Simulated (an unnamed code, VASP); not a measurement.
**MoSe2: VASP beside the unnamed code**

One calculation is typed for both programs; each brings its own data sets. How far apart do they land? The structure shown comes from an earlier run, which isn't shown and may have moved the atoms alone.

Main program and level: unnamed code; plane waves, with VASP 6.6.1 beside it; LDA.

### Step 1. Starting point

It takes space group P6_3/mmc (No. 194, hexagonal). Conventional cell: a = 3.249 Å, b = 3.249 Å, c = 12.735 Å, α = 90.00°, β = 90.00°, γ = 120.00°. Mo has 6 Se at 2.50 Å nearest. Nearest to Se lie 3 Mo at 2.50 Å. Farther neighbours and most contacts between anions are not listed.

### Step 2. The unnamed code: elastic constants, LDA

The unnamed code runs on its default PAW (the set named soft_2) files.

Elastic constants are differences of stresses under small strains, so they test the stress and the mesh.

Input file input.yaml:

```yaml
crystal:
  lattice:
    - [3.2494298107, 0.0, 0.0]
    - [-1.6247149053, 2.8140887638, 0.0]
    - [0.0, 0.0, 12.7347297699]
  atoms:
    - { symbol: Mo, position: [0.3333333333, 0.6666666667, 0.25] }
    - { symbol: Mo, position: [0.6666666667, 0.3333333333, 0.75] }
    - { symbol: Se, position: [0.3333333333, 0.6666666667, 0.6199080218] }
    - { symbol: Se, position: [0.6666666667, 0.3333333333, 0.1199080218] }
    - { symbol: Se, position: [0.3333333333, 0.6666666667, 0.8800919782] }
    - { symbol: Se, position: [0.6666666667, 0.3333333333, 0.3800919782] }
kpoints:
  mp_grid: { grid: [9, 9, 2] }
hamiltonian:
  xc: lda
scf:
  occupations: { method: gaussian, width: 0.02 }
output:
  forces: true
  stress: true
  eigenvalues: true
basis:
  ecutwfc: 290.0
elastic:
  mode: relaxed_ion
  stencil: two_point
```

On the command line:

```
> dft run input.yaml --threads 8 --pin off --max-ram 16384MiB --backend cpu --events-out ev --progress --plain --runs-dir out
```

Numbers of over 12 decimals in the logs are rounded to 6 here.

The log of the run:

```text
Warning: basis.ecutwfc = 290 eV is below the records' recommended 420 eV, and the density's cutoff is lower with it unless basis.ecutrho_ratio is high enough to keep the records' density cutoff: compare with a run at a higher cutoff
Engine: dft, aarch64-unknown-linux-gnu
Pseudopotentials: kind: paw
Pseudopotential: Mo, paw, valence charge 14, recommended cutoff 420 eV (normal), Mo.paw
Pseudopotential: Se, paw, valence charge 16, recommended cutoff 420 eV (normal), Se.paw
Functional definition: SPW92
  exchange = slater_x
  correlation = pw_c
Crystal: 6 atoms, lattice volume = 116.449 Å³
Basis set: ecut = 290 eV, 1337 PW (Γ)
Bands: 56, of which v1, the nominal top of the filled ones, is band 46 counted from 1 (45 counted from 0)
Symmetry: 24 space group operations
Space group: P63/mmc (ITA 194), of the structure as read, at distance tolerance 4.9e-5 Å
k-points: 24 of 162
Non-local potential: Mo, projectors of the file, l = 0: 3, l = 1: 2, l = 2: 2, l = 3: 1
Non-local potential: Se, projectors of the file, l = 0: 2, l = 1: 2, l = 2: 3, l = 3: 1
PAW form: soft (Blöchl's): semilocal exchange-correlation on the pseudo side does not see the compensation charge
PAW frozen core: Mo, regenerated for the run's functional, and the local potential with it (the file was generated under x = pbe(κ = 0.804, μ = 0.219515), c = pbe(β = 0.066725))
PAW frozen core: Se, regenerated for the run's functional, and the local potential with it (the file was generated under x = pbe(κ = 0.804, μ = 0.219515), c = pbe(β = 0.066725))
PAW one-centre angular grid: Mo, 590 points (default); XC on 64 Gauss nodes
PAW one-centre angular grid: Se, 590 points (default); XC on 64 Gauss nodes
Initial density: superposition of atomic densities (neutral atoms: chi_scale 0, normalization atom), corrected by the library's trained network
Initial wavefunctions: pseudopotential atomic-orbital guess
Functional: x = slater, c = lda
SCF iter   1: F=—  HF=-31222.726448 eV  |F-HF|=—  |Δ(HF+E_count)|=         —  Δρ=8.03e-3  dr2=7.11e-2  ethr=1.77e-3  ⟨swp⟩=6.5  Hψ=4544  notcnv=0  defer=2
preconditioner: auto → Resta (q_TF=auto, 2.623 Å⁻¹)  ε∞=6.5  [insulator: Δε(μ)=0.841 eV  Ē_g=8.813 eV  σ=0.020 eV  W_gap=1.00  n_scr=40 (ndim 8)  ℏωp=20.6 eV  f_vac=0.033  D(μ)=0.00/eV (n_scr^D=0)  ε∞_Penn≈6.5]
SCF iter   2: F=—  HF=-31222.708472 eV  |F-HF|=—  |Δ(HF+E_count)|=   1.80e-2  Δρ=3.85e-3  dr2=1.04e-2  ethr=7.73e-5  ⟨swp⟩=2.0  Hψ=2673  notcnv=0  defer=50
SCF iter   3: F=—  HF=-31222.707640 eV  |F-HF|=—  |Δ(HF+E_count)|=   8.32e-4  Δρ=2.12e-3  dr2=2.89e-3  ethr=1.13e-5  ⟨swp⟩=2.6  Hψ=2539  notcnv=0  defer=50
SCF iter   4: F=—  HF=-31222.707458 eV  |F-HF|=—  |Δ(HF+E_count)|=   1.82e-4  Δρ=6.47e-4  dr2=3.94e-4  ethr=3.14e-6  ⟨swp⟩=2.0  Hψ=1720  notcnv=0  defer=50
SCF iter   5: F=—  HF=-31222.707384 eV  |F-HF|=—  |Δ(HF+E_count)|=   7.41e-5  Δρ=1.03e-4  dr2=1.58e-5  ethr=4.28e-7  ⟨swp⟩=2.7  Hψ=2099  notcnv=0  defer=50
SCF iter   6: F=—  HF=-31222.707381 eV  |F-HF|=—  |Δ(HF+E_count)|=   3.64e-6  Δρ=1.58e-5  dr2=5.04e-7  ethr=1.72e-8  ⟨swp⟩=2.4  Hψ=1946  notcnv=0  defer=50
SCF iter   7: F=—  HF=-31222.707382 eV  |F-HF|=—  |Δ(HF+E_count)|=   1.24e-6  Δρ=3.48e-6  dr2=2.15e-8  ethr=5.48e-10  ⟨swp⟩=2.0  Hψ=1604  notcnv=0  defer=50
SCF iter   8: F=—  HF=-31222.707382 eV  |F-HF|=—  |Δ(HF+E_count)|=   2.30e-9  Δρ=6.75e-7  dr2=8.43e-10  ethr=2.33e-11  ⟨swp⟩=2.0  Hψ=1762  notcnv=0  defer=50
SCF iter   9: F=—  HF=-31222.707382 eV  |F-HF|=—  |Δ(HF+E_count)|=  5.46e-11  Δρ=1.58e-7  dr2=4.12e-11  ethr=9.16e-13 (applied; sched 1.00e-12)  ⟨swp⟩=2.1  Hψ=2318  notcnv=0  defer=50
SCF iter  10: F=—  HF=-31222.707382 eV  |F-HF|=—  |Δ(HF+E_count)|=  1.46e-11  Δρ=3.42e-8  dr2=1.56e-12  ethr=4.48e-14 (applied; sched 1.00e-12)  ⟨swp⟩=1.9  Hψ=1435  notcnv=0  defer=50
[...]
SCF 1 converged in 11 iterations: F = -31222.707382 eV  dr2 = 5.71e-14
  greatest PAW one-centre occupation: 1.000 electrons in one spin orbital (limit 2), on the Se atom at site 4 (counted from 0), in its partial waves of l = 2
Crystal: 6 atoms, lattice volume = 116.216 Å³
Basis set: ecut = 290 eV, 1329 PW (Γ)
Symmetry: 8 space group operations
k-points: 50 of 162
Initial density: handed on by an earlier stage of this run
Initial wavefunctions: pseudopotential atomic-orbital guess (no wavefunctions were taken with the density)
[...]
SCF 34 converged in 8 iterations: F = -31222.706015 eV  dr2 = 3.76e-14
relax step   6: F+E_penalty+E_count = -31222.70601468 eV  Δ(F+E_penalty+E_count) = +1.284e-9 eV  max|allowed force component| = 5.115e-4 eV/Å  Δτ_max = 0.0001 Å  (8 SCF iters, rejected (line search))
[...]
SCF iter   2: F=—  HF=-31222.706015 eV  |F-HF|=—  |Δ(HF+E_count)|=   4.38e-9  Δρ=2.93e-6  dr2=5.63e-9  ethr=3.25e-11  ⟨swp⟩=1.0  Hψ=3250  notcnv=0  defer=102
SCF iter   3: F=—  HF=-31222.706015 eV  |F-HF|=—  |Δ(HF+E_count)|=   1.16e-9  Δρ=1.23e-6  dr2=1.30e-9  ethr=6.12e-12  ⟨swp⟩=1.9  Hψ=3119  notcnv=0  defer=102
SCF iter   4: F=—  HF=-31222.706015 eV  |F-HF|=—  |Δ(HF+E_count)|=  2.26e-10  Δρ=1.03e-7  dr2=1.41e-11  ethr=1.42e-12  ⟨swp⟩=2.5  Hψ=3985  notcnv=0  defer=102
SCF iter   5: F=—  HF=-31222.706015 eV  |F-HF|=—  |Δ(HF+E_count)|=  7.28e-12  Δρ=3.88e-8  dr2=1.80e-12  ethr=1.54e-14 (applied; sched 1.00e-12)  ⟨swp⟩=2.0  Hψ=4898  notcnv=0  defer=102
SCF iter   6: F=—  HF=-31222.706015 eV  |F-HF|=—  |Δ(HF+E_count)|=    0.00e0  Δρ=1.48e-8  dr2=4.10e-13  ethr=1.96e-15 (applied; sched 1.00e-12)  ⟨swp⟩=2.0  Hψ=4893  notcnv=0  defer=102
SCF iter   7: F=—  HF=-31222.706015 eV  |F-HF|=—  |Δ(HF+E_count)|=  3.64e-12  Δρ=9.58e-9  dr2=2.41e-13  ethr=1.00e-12  ⟨swp⟩=4.0  Hψ=8780  notcnv=0
SCF iter   8: F=-31222.706015 eV  HF=-31222.706015 eV  |F-HF|=3.64e-12  |Δ(HF+E_count)|=  7.28e-12  Δρ=3.40e-9  dr2=2.81e-14  ethr=1.00e-12  ⟨swp⟩=2.0  Hψ=7884  notcnv=0
SCF 35 converged in 8 iterations: F = -31222.706015 eV  dr2 = 2.81e-14
relax step   7: F+E_penalty+E_count = -31222.70601469 eV  Δ(F+E_penalty+E_count) = -6.363e-9 eV  max|allowed force component| = 2.058e-5 eV/Å  Δτ_max = 0.0001 Å  (8 SCF iters, accepted)
iter 1 solved again at ethr=1.00e-12 eV; its pass at ethr=3.10e-3 eV (dr2=2.55e-14 eV) is discarded
SCF iter   1: F=—  HF=-31222.706015 eV  |F-HF|=—  |Δ(HF+E_count)|=         —  Δρ=3.33e-9  dr2=2.73e-14  ethr=1.00e-12  ⟨swp⟩=1.5  Hψ=8548  notcnv=0
SCF iter   2: F=-31222.706015 eV  HF=-31222.706015 eV  |F-HF|=3.64e-12  |Δ(HF+E_count)|=  7.28e-12  Δρ=1.64e-9  dr2=5.32e-15  ethr=1.00e-12  ⟨swp⟩=4.7  Hψ=9711  notcnv=0
SCF 36 converged in 2 iterations: F = -31222.706015 eV  dr2 = 5.32e-15
SCF converged after 11 iterations
Free energy (F): -31222.707382 eV
Harris-Foulkes:  -31222.707382 eV  (|F-HF|=3.64e-12)
Internal energy: -31222.707382 eV  (E = F + TS)
E sigma→0 (E₀):  -31222.707382 eV
Fermi energy:    13.256954 eV
--- Per-component energies (eV) ---
  E_band       = -1608.198452
  E_kinetic    = 1367.523015
  E_local      = -11546.899889  (includes V_loc(G=0)·N_el)
  E_nonlocal   = -2051.960723
  E_hartree    = 5469.630484
  E_xc         = -783.806372
  E_vxc        = -857.219368  (∫ρ·V_xc dr)
  E_paw        = -13494.904734  (= ΣΔE_a)
  E_vpaw       = 541.096353  (= ΣTr[D̂ρ^β])
  E_aug_tail   = 0.001200  (compensation charges beyond the density's cutoff)
  E_ewald      = -10192.105444
  E_core_change = 9.815082  (= ΣΔE_core)
  E_smearing   = -0.000000  (= −TS)
  E_closure    = 0.000000  (closes the sum)
  Σ components = -31222.707382   (vs F -31222.707382, Δ=0.00e0)
--- Forces (eV/Å), atoms counted from 1 ---
  atom   1  Mo    -0.00000000     0.00000000     0.00000000
  atom   2  Mo     0.00000000    -0.00000000     0.00000000
  atom   3  Se     0.00000000     0.00000000     0.00004686
  atom   4  Se    -0.00000000    -0.00000000     0.00004686
  atom   5  Se     0.00000000     0.00000000    -0.00004686
  atom   6  Se    -0.00000000    -0.00000000    -0.00004686
  max |Σ_I F_I| component: 4.63e-18 eV/Å
--- Stress (GPa, compression-positive) ---
        0.002567      -0.000000       0.000000
        0.000000       0.002567       0.000000
        0.000000       0.000000      -0.016170
  P = ⅓ Tr σ = -0.0037 GPa (-0.037 kbar)
--- Band table (eV; the first three rows and the last of 24) ---
  k-point 0: bands = [... 42 lower, 11.3066, 11.5789, 12.0963, 12.8365, 15.3873, 15.3873, 15.4647, 15.4647, ... 6 higher]
  k-point 1: bands = [... 42 lower, 11.2832, 11.2832, 12.6556, 12.6556, 15.4069, 15.4069, 15.4069, 15.4069, ... 6 higher]
  k-point 2: bands = [... 42 lower, 11.2808, 11.6237, 12.2706, 12.5276, 14.9717, 15.0141, 15.1135, 15.2221, ... 6 higher]
  k-point 23: bands = [... 42 lower, 10.1859, 10.1859, 12.3625, 12.3625, 14.0279, 14.0279, 14.9091, 14.9091, ... 6 higher]
--- Elastic constants: 3 strain directions × 2 members + reference (group order 24) ---
  dense FFT box of the reference and of every strained cell: 20×20×72
  strains applied: 11, 33, 23; error gains: componentwise 1.00 (the most a stress slope's error grows in a printed constant), spectral 1.41 (1 for all six strains in a standard setting)
  C = ∂σ_k/∂η_j (tension-positive GPa; Voigt order 11 22 33 23 13 12):
       194.110     44.084     11.486      0.000      0.000      0.000
        44.084    194.110     11.486      0.000      0.000      0.000
        10.281     10.281     53.529      0.000      0.000     -0.000
         0.000      0.000      0.000     17.979     -0.000      0.000
         0.000      0.000      0.000     -0.000     17.979      0.000
        -0.000      0.000      0.000      0.000      0.000     75.013
  reference stress σ⁰ (GPa):     -0.003     -0.003      0.016     -0.000     -0.000     -0.000
  C* (energy form; C + prestress term) asymmetry max|C*_kj − C*_jk| = 1.186e0 GPa — a small one proves nothing (zero by symmetry where the batch's group is 432, −43m or m−3m); a large one is finite-difference/SCF noise where every solve meets its electron count
  moduli (Voigt/Reuss/Hill, GPa): K = 63.72/41.47/52.60   G = 47.25/29.68/38.47   E = 92.78   ν = 0.206
  mechanically stable: yes (min eigenvalue of sym C = 17.98 GPa)
  strain η (Voigt 11):  stress-route row diagonal C_11 = 194.11 GPa, energy-path curvature d²(F+E_count+ΔE)/dδ²/Ω₀ = 207.44 GPa
         δ    σ_11 (GPa)             F (eV)   n_scf  n_hpsi   n_pw
    -2.000e-3      -0.3969      -31222.7077523       2   19276   1337   relax 6 steps, max|allowed force component| 2.47e-5 eV/Å
     2.000e-3       0.3796      -31222.7046099       2   18478   1339   relax 3 steps, max|allowed force component| 4.32e-6 eV/Å
  strain η (Voigt 33):  stress-route row diagonal C_33 = 53.53 GPa, energy-path curvature d²(F+E_count+ΔE)/dδ²/Ω₀ = 53.40 GPa
         δ    σ_33 (GPa)             F (eV)   n_scf  n_hpsi   n_pw
    -2.000e-3      -0.0971      -31222.7070988       2    9270   1339   relax 4 steps, max|allowed force component| 7.61e-7 eV/Å
     2.000e-3       0.1171      -31222.7038453       2    8882   1339   relax 3 steps, max|allowed force component| 1.70e-6 eV/Å
  strain η (Voigt 23):  stress-route row diagonal C_44 = 17.98 GPa, energy-path curvature d²(F+E_count+ΔE)/dδ²/Ω₀ = 19.70 GPa
         δ    σ_23 (GPa)             F (eV)   n_scf  n_hpsi   n_pw
    -2.000e-3      -0.0360      -31222.7060147       2   18938   1338   relax 6 steps, max|allowed force component| 1.01e-5 eV/Å
     2.000e-3       0.0360      -31222.7060147       2   18967   1338   relax 7 steps, max|allowed force component| 2.06e-5 eV/Å
```

The job ended after 36 s (8 threads of Arm Neoverse V2, shared host; peak memory 0.6 GiB).

(Continued in part 2 of 2.)

[Lines on the potential files, build, host, timing and source positions are cut from VASP's logs without a mark.]

[Logs are printed without paths, hosts, clocks, repeated set-up lines and the standing remarks that a program may print on its own settings, such as how far it seeks lower states.]

[Hosts, paths, dates, database ids (printed as entryN), source tags and the programs' standing remarks are cut or masked in the printed files.]

[VASP runs that did not converge can be left out without a line of their own.]
